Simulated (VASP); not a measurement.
Input of a VASP 6.6.1 run:

The input INCAR:

```
PREC     = Accurate       # precision mode
ENCUT    = 520            # plane-wave cutoff, eV
EDIFF    = 1E-6           # SCF threshold, eV
ISMEAR   = 0              # smearing method
SIGMA    = 0.05           # smearing width, eV
LREAL    = F              # projectors in reciprocal space
LASPH    = T              # aspherical terms in the spheres
NELM     = 100            # most SCF steps
ALGO     = Normal         # electronic algorithm
ISIF     = 2              # what is computed and relaxed
LWAVE    = F              # write WAVECAR
LCHARG   = T              # write CHGCAR
ISPIN    = 2              # spin polarisation
MAGMOM   = 7 0 0 0 0      # initial moments
LORBIT   = 11             # projections on sites
LMAXMIX  = 6              # l up to which the mixer works
GGA      = PE             # functional
LELF     = T              # ELF
LVHAR    = T
```

The input KPOINTS:

```
Automatic mesh
0
Gamma
  8 8 8
```

POSCAR

```
EuGe3Pd
1.0
   -2.2322990000      2.2322990000      5.0536687100
    2.2322990000     -2.2322990000      5.0536687100
    2.2322990000      2.2322990000     -5.0536687100
Eu Pd Ge
1 1 3
Direct
    0.0007937800      0.0007937800      0.0000000000
    0.6491212700      0.6491212700      0.0000000000
    0.4059125200      0.4059125200      0.0000000000
    0.7585867200      0.2585867200      0.5000000000
    0.2585867200      0.7585867200      0.5000000000
```

Potentials or basis: VASP PAW PBE potentials, release 64 (Eu, Pd, Ge_d).

Command:

```bash
$ cat potpaw_PBE.64/Eu/POTCAR potpaw_PBE.64/Pd/POTCAR potpaw_PBE.64/Ge_d/POTCAR > POTCAR
$ mpirun -np 1 vasp_std > vasp.out
```

(1) Predict the pressure.

(2) What does it give for the site moments?

(3) Predict the largest force.

(4) What does it give for the net moment?

Answers

(1) 1.7 GPa.

(2) Eu +6.52; Pd -0.03; Ge -0.02 μB.

(3) 0.136 eV/Å.

(4) 6.76 μB per cell.

Timing: the PBE single point behind this (5 atoms in its input) took 15 min (wall time) on one MPI rank of Intel Xeon 6975P-C (Granite Rapids). The host was shared, so the time is rough.
